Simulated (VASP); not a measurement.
# TaO2 (Cmmm) in VASP: notebook, part 2 of 2

VASP 6.6.1. The steps go on from the part before.

### Step 3. Single point, PBEsol (strain +0.0050 x Voigt [0, 0, 0, 0, 0, 1])

File INCAR:

```
SYSTEM = TaO2
PREC = Accurate
ENCUT = 520
EDIFF = 1E-7
ISMEAR = 0
SIGMA = 0.15
LREAL = .False.
LASPH = .True.
NELM = 100
ALGO = Normal
ISIF = 2
LWAVE = .False.
LCHARG = .True.
GGA = PS
LELF = .True.
LVHAR = .True.
NBANDS = 32
```

File KPOINTS:

```
regular mesh
0
Gamma
  10 10 16
  0 0 0
```

File POSCAR:

```
TaO2
1.0
    4.9509447791      0.0123773619      0.0000000000
    0.0123773619      4.9509447791      0.0000000000
    0.0000000000      0.0000000000      2.8508241367
Ta O
2 4
Direct
    0.0000000000      0.0000000000      0.5000000000
    0.5000000000      0.5000000000      0.0000000000
    0.7134360097      0.2865639903      0.5000000000
    0.2865639903      0.7134360097      0.5000000000
    0.2134360097      0.2134360097      0.0000000000
    0.7865639903      0.7865639903      0.0000000000
```

Potentials or basis: VASP PAW PBE potentials, release 64 (Ta_pv, O).

Run with:

```console
$ cat potpaw_PBE.64/Ta_pv/POTCAR potpaw_PBE.64/O/POTCAR > POTCAR
$ mpirun -np 1 vasp_std > vasp.out
```

OUTCAR:

```text
SYSTEM = TaO2
   PREC = Accurate
   ENCUT = 520
   EDIFF = 1E-7
   ISMEAR = 0
   LREAL = .False.
   LASPH = .True.
   NELM = 100
   ISIF = 2
   GGA = PS

 ion  position               nearest neighbor table
   1  0.000  0.000  0.500-   3 2.00   4 2.00   5 2.07   6 2.07   5 2.07   6 2.07
   2  0.500  0.500  0.000-   5 2.01   6 2.01   3 2.06   4 2.06   3 2.06   4 2.06
   3  0.713  0.287  0.500-   1 2.00   2 2.06   2 2.06
   4  0.287  0.713  0.500-   1 2.00   2 2.06   2 2.06
   5  0.213  0.213  0.000-   2 2.01   1 2.07   1 2.07
   6  0.787  0.787  0.000-   2 2.01   1 2.07   1 2.07

  LATTYP: Found a base centered orthorhombic cell.
 ALAT       =     6.9841890201
 B/A-ratio  =     1.0050125313
 C/A-ratio  =     0.4081825576

  Lattice vectors:

 A1 = (  -0.0123773619,  -4.9509447791,   0.0000000000)
 A2 = (   4.9509447791,   0.0123773619,   0.0000000000)
 A3 = (   0.0000000000,   0.0000000000,   2.8508241367)

Analysis of symmetry for initial positions (statically):
=====================================================================
 Subroutine PRICEL returns:
 Original cell was already a primitive cell.

 Routine SETGRP: Setting up the symmetry group for a
 base centered orthorhombic supercell.

 Subroutine GETGRP returns: Found  8 space group operations
 (whereof  8 operations were pure point group operations)
 out of a pool of  8 trial point group operations.

The static configuration has the point symmetry D_2h.

Analysis of symmetry for dynamics (positions and initial velocities):
=====================================================================
 Subroutine PRICEL returns:
 Original cell was already a primitive cell.

 Routine SETGRP: Setting up the symmetry group for a
 base centered orthorhombic supercell.

 Subroutine GETGRP returns: Found  8 space group operations
 (whereof  8 operations were pure point group operations)
 out of a pool of  8 trial point group operations.

The dynamic configuration has the point symmetry D_2h.

 Subroutine INISYM returns: Found  8 space group operations
 (whereof  8 operations are pure point group operations),
 and found     1 'primitive' translations

----------------------------------------------------------------------------------------

                                     Primitive cell

  volume of cell :      69.8785

  direct lattice vectors                    reciprocal lattice vectors
     4.950944779  0.012377362  0.000000000     0.201982913 -0.000504957  0.000000000
     0.012377362  4.950944779  0.000000000    -0.000504957  0.201982913  0.000000000
     0.000000000  0.000000000  2.850824137     0.000000000  0.000000000  0.350775759

  length of vectors
     4.950960251  4.950960251  2.850824137     0.201983544  0.201983544  0.350775759

  position of ions in fractional coordinates (direct lattice)
     0.000000000  0.000000000  0.500000000
     0.500000000  0.500000000  0.000000000
     0.713436010  0.286563990  0.500000000
     0.286563990  0.713436010  0.500000000
     0.213436010  0.213436010  0.000000000
     0.786563990  0.786563990  0.000000000

  ion indices of the primitive-cell ions
   primitive index   ion index
[... 24 lines left out ...]

  Shift w.r.t. Gamma in fractional coordinates (k-lattice)
     0.000000000  0.000000000  0.000000000

 Subroutine IBZKPT returns following result:
 ===========================================

 Found    279 irreducible k-points:

 Following reciprocal coordinates:
            Coordinates               Weight
  0.000000  0.000000  0.000000      1.000000
  0.100000  0.000000  0.000000      4.000000
  0.200000  0.000000  0.000000      4.000000
  0.300000  0.000000  0.000000      4.000000
  0.400000 -0.000000  0.000000      4.000000
  0.500000 -0.000000  0.000000      2.000000
[... 16 lines left out ...]
  0.300000  0.300000  0.000000      2.000000
  0.400000  0.300000  0.000000      4.000000
 [... further k-points ...]
   k-points           NKPTS =    279   k-points in BZ     NKDIM =    279   number of bands    NBANDS=     32
   number of dos      NEDOS =    301   number of ions     NIONS =      6
   total plane-waves  NPLWV =  38400
   dimension x,y,z NGX =    40 NGY =   40 NGZ =   24
   dimension x,y,z NGXF=    80 NGYF=   80 NGZF=   48
   ions per type =               2   4
   NGX,Y,Z   is equivalent  to a cutoff of  13.43, 13.43, 14.00 a.u.
   NGXF,Y,Z  is equivalent  to a cutoff of  26.86, 26.86, 27.99 a.u.
 SYSTEM =  TaO2
   PREC   = accura    normal or accurate (medium, high low for compatibility)
   ISTART =      0    job   : 0-new  1-cont  2-samecut
   ICHARG =      2    charge: 1-file 2-atom 10-const
   ISPIN  =      1    spin polarized calculation?
   LNONCOLLINEAR =      F non collinear calculations
   LSORBIT =      F    spin-orbit coupling
   LASPH  =      T    aspherical Exc in radial PAW
   ENCUT  =  520.0 eV  38.22 Ry    6.18 a.u.   9.21  9.21  5.30*2*pi/ulx,y,z
   NELM   =    100;   NELMIN=  2; NELMDL= -5     # of ELM steps
   EDIFF  = 0.1E-06   stopping-criterion for ELM
   LREAL  =      F    real-space projection
   EDIFFG = 0.1E-05   stopping-criterion for IOM
   NSW    =      0    number of steps for IOM
   IBRION =     -1    ionic relax: 0-MD 1-quasi-New 2-CG
   NFREE  =      0    steps in history (QN), initial steepest desc. (CG)
   ISIF   =      2    stress and relaxation
   ISYM   =      2    0-nonsym 1-usesym 2-fastsym
   POTIM  = 0.5000    time-step for ionic-motion
   TEBEG  =    0.0;   TEEND  =   0.0 temperature during run
   PSTRESS=    0.0 pullay stress
   NELECT =      46.0000    total number of electrons
   NUPDOWN=      -1.0000    fix difference up-down
   EMIN   =  10.00;   EMAX   =-10.00  energy-range for DOS
   EFERMI =   0.00;   METHOD = LEGACY
   ISMEAR =     0;   SIGMA  =   0.15  broadening in eV -4-tet -1-fermi 0-gaus
   EFERMI_NEDOS =   21; number of points for ismear=-14 and -15
   IALGO  =     38    algorithm
   IMIX   =      4    mixing-type and parameters
     AMIX     =   0.40;   BMIX     =  1.00
     AMIX_MAG =   1.60;   BMIX_MAG =  1.00
  volume/ion in A,a.u.               =      11.65        78.59
  Fermi-wavevector in a.u.,A,eV,Ry     =   1.424119  2.691194 27.594162  2.028114
  Thomas-Fermi vector in A             =   2.544644
   LORBIT       =      0    0 simple, 1 ext, 2 COOP (PROOUT), +10 PAW based schemes
   GGA     = PS    functional components
   LHFCALC =     F    Hartree Fock is set to
   AEXX    =    0.0000 exact exchange contribution
   IVDW    =     0    specifies the selected vdW correction
   LEPSILON=     F    determine dielectric tensor
   LRPA    =     F    only Hartree local field effects (RPA)
 non-spin polarized calculation
 Gauss-broadening in eV      SIGMA  =   0.15
  energy-cutoff  :      520.00
  volume of cell :       69.88
 maximum number of plane-waves:      1914
 NGX is ok and might be reduce to    40
   NGX = 19   NGY = 19   NGZ = 11

 number of electron      45.9999987 magnetization

 Free energy of the ion-electron system (eV)
  ---------------------------------------------------
  ext. energy  EPLUGINS =         0.00000000
  ---------------------------------------------------
  free energy    TOTEN  =       -61.77042118 eV

  energy without entropy =      -61.74598190  energy(sigma->0) =      -61.75820154

 E-fermi :   5.6038     XC(G=0): -11.7262

 val. band max:        5.5955702055   @ k =   0.1000   0.1000   0.1875
 cond. band min:       5.6052530923   @ k =   0.4000  -0.0000   0.3125
 fundamental gap:      0.0096828868
 Fermi energy:         5.6038017772

 k-point     1 :       0.0000    0.0000    0.0000
  band No.  band energies     occupation
      1     -30.8469      2.00000
      2     -30.8367      2.00000
      3     -30.5412      2.00000
      4     -30.5214      2.00000
      5     -30.1629      2.00000
      6     -30.1273      2.00000
[... 829 lines left out ...]
     31      11.4005      0.00000
     32      11.8695      0.00000

 [... further k-points ...]
[... 5 lines left out ...]
  --------------------------------------------------------------------------------------
  -------------------------------------------------------------------------------------
  Total        0.2979156      0.2979156      0.4297489     -0.6218569      0.0000000      0.0000000
  in kB        6.8306165      6.8306165      9.8532957    -14.2579515      0.0000000      0.0000000
  external PRESSURE =       7.8381762 kB  Pullay stress =       0.0000000 kB

 VOLUME and BASIS-vectors are now :
 -----------------------------------------------------------------------------
  energy-cutoff  :      520.00
  volume of cell :       69.88
      direct lattice vectors                 reciprocal lattice vectors
     4.950944779  0.012377362  0.000000000     0.201982913 -0.000504957  0.000000000
     0.012377362  4.950944779  0.000000000    -0.000504957  0.201982913  0.000000000
     0.000000000  0.000000000  2.850824137     0.000000000  0.000000000  0.350775759

 POSITION                                       TOTAL-FORCE (eV/Angst)
 -----------------------------------------------------------------------------------
      0.00000      0.00000      1.42541         0.000000     -0.000000      0.000000
      2.48166      2.48166      0.00000         0.000000     -0.000000      0.000000
      3.53573      1.42759      1.42541        -0.020740      0.020740     -0.000000
      1.42759      3.53573      1.42541         0.020740     -0.020740      0.000000
      1.05935      1.05935      0.00000         0.014262      0.014262      0.000000
      3.90397      3.90397      0.00000        -0.014262     -0.014262      0.000000
 -----------------------------------------------------------------------------------
    total drift:                                0.000000     -0.000000      0.000000

  FREE ENERGIE OF THE ION-ELECTRON SYSTEM (eV)
  ---------------------------------------------------
  free  energy   TOTEN  =       -61.7704211754 eV

  energy  without entropy=      -61.7459818985  energy(sigma->0) =      -61.75820154
```

Run time: 4.7 min. Hardware: 1 thread of AMD EPYC 9R45 (Zen 5), shared host; peak memory 0.53 GiB.

What came out:

| Quantity | Value |
| --- | --- |
| Free energy | -61.7704 eV |
| Pressure | 0.8 GPa |
| Largest force | 0.029 eV/Å |
| Band gap on the k mesh | zero (band 23 reaches 6.75 eV, above the bottom of band 24 at 4.01 eV) |

Forces in eV/Å, atoms in the order of the input:
```
Ta   0.000  0.000  0.000
Ta   0.000  0.000  0.000
O   -0.021  0.021  0.000
O    0.021 -0.021  0.000
O    0.014  0.014  0.000
O   -0.014 -0.014  0.000
```

Levels at points of the mesh, in eV from the Fermi level:
```
           k point  band 20  band 21  band 22  band 23  band 24  band 25  band 26  band 27
(0.00, 0.00, 0.00)    -4.00    -3.73    -3.23    -1.77    -1.38     0.44     1.74     1.75
(0.50, 0.00, 0.00)    -4.43    -3.97    -3.96    -0.79    -0.76     2.29     2.30     2.53
(0.50, 0.50, 0.00)    -4.75    -4.11    -4.04    -1.62    -1.60     1.80     1.80     2.69
(0.00, 0.00, 0.50)    -5.49    -4.52    -4.46     1.15     1.16     1.56     1.59     4.28
(0.50, 0.00, 0.50)    -5.08    -4.34    -4.30    -0.58    -0.57     2.18     2.23     4.28
(0.50, 0.50, 0.50)    -4.65    -3.92    -3.90     0.66     0.67     1.05     1.10     4.30
```

Caveat: the cell differs from its parent crystal (strain +0.0050 x Voigt [0, 0, 0, 0, 0, 1]); the PAW data sets were made with another functional, which shifts forces and pressure a little; spin-orbit coupling is left out, which moves the levels of the heavy elements.

### Step 4. Single point, PBEsol (strain +0.0250 x Voigt [0, 0, 0, 0, 0, 1])

File INCAR:

```
ALGO = Normal
EDIFF = 1E-6
ENCUT = 520
GGA = PS
ISIF = 2
ISMEAR = 0
LASPH = T
LCHARG = F
LREAL = F
LWAVE = F
NBANDS = 32
NELM = 60
PREC = Accurate
SIGMA = 0.15
```

File KPOINTS:

```
k-points
0
Gamma
  10 10 16
```

Edit POSCAR of step 3 so:

```diff
@@ -2,4 +2,4 @@
 1.0
-    4.9509447791      0.0123773619      0.0000000000
-    0.0123773619      4.9509447791      0.0000000000
+    4.9509447791      0.0618868097      0.0000000000
+    0.0618868097      4.9509447791      0.0000000000
     0.0000000000      0.0000000000      2.8508241367
```

Run with:

```console
$ cat potpaw_PBE.64/Ta_pv/POTCAR potpaw_PBE.64/O/POTCAR > POTCAR
$ mpirun -np 1 vasp_std > vasp.out
```

It took 11 min on 1 thread of Oxide Virtual Turin-like, shared host; peak memory 0.52 GiB.

It converged, with:

| Property | Result |
| --- | --- |
| Free energy | -61.7330 eV |
| Pressure | 1.0 GPa |
| Largest force | 0.148 eV/Å |
| Band gap on the k mesh | zero (band 23 reaches 6.73 eV, above the bottom of band 24 at 4.06 eV) |

Forces in eV/Å, atoms in the order of the input:
```
Ta   0.000  0.000  0.000
Ta   0.000  0.000  0.000
O   -0.104  0.104  0.000
O    0.104 -0.104  0.000
O    0.073  0.073  0.000
O   -0.073 -0.073  0.000
```

Stress tensor (GPa, compression positive):
```
 0.94 -7.14  0.00
-7.14  0.94  0.00
 0.00  0.00  1.20
```

Levels at points of the mesh, in eV from the Fermi level:
```tsv
k point	band 19	band 20	band 21	band 22	band 23	band 24	band 25	band 26	band 27	band 28
(0.00, 0.00, 0.00)	-4.06	-3.95	-3.70	-3.23	-1.78	-1.37	0.44	1.72	1.76	2.87
(0.50, 0.00, 0.00)	-4.66	-4.27	-3.96	-3.95	-0.83	-0.72	2.28	2.31	2.47	2.63
(0.50, 0.50, 0.00)	-4.75	-4.73	-4.25	-3.90	-1.68	-1.54	1.79	1.81	2.61	2.81
(0.00, 0.00, 0.50)	-5.66	-5.39	-4.62	-4.34	1.13	1.19	1.49	1.66	4.21	4.36
(0.50, 0.00, 0.50)	-5.16	-5.02	-4.42	-4.22	-0.61	-0.54	2.07	2.34	4.18	4.41
(0.50, 0.50, 0.50)	-4.91	-4.48	-3.95	-3.87	0.63	0.70	0.94	1.20	4.25	4.37
```

Caveat: the cell differs from its parent crystal (strain +0.0250 x Voigt [0, 0, 0, 0, 0, 1]); the PAW data sets were made with another functional, which shifts forces and pressure a little; spin-orbit coupling is left out, which moves the levels of the heavy elements.

### Step 5. The runs side by side

| cell | gap on the mesh (eV) | pressure (GPa) | largest force (eV/Å) |
| --- | --- | --- | --- |
| a = 4.951, b = 4.951, c = 2.851 Å, angles 90.0, 90.0, 89.1°, 6 atoms | none | 0.9 | 0.08 |
| a = 4.951, b = 4.951, c = 2.851 Å, angles 90.0, 90.0, 89.7°, 6 atoms | none | 0.8 | 0.03 |
| a = 4.951, b = 4.951, c = 2.851 Å, angles 90.0, 90.0, 88.6°, 6 atoms | none | 1.0 | 0.15 |

Alike in all rows: task single point; level PBEsol; potentials or basis VASP PAW PBE potentials, release 64 (Ta_pv, O); no spin polarisation; k mesh 10 × 10 × 16; cutoff (eV) 520; smearing gaussian 0.15 eV.

Caveats: the PAW data sets were made with another functional, which shifts forces and pressure a little; spin-orbit coupling is left out, which moves the levels of the heavy elements.

Absolute energies hang on the potentials; compare differences alone.
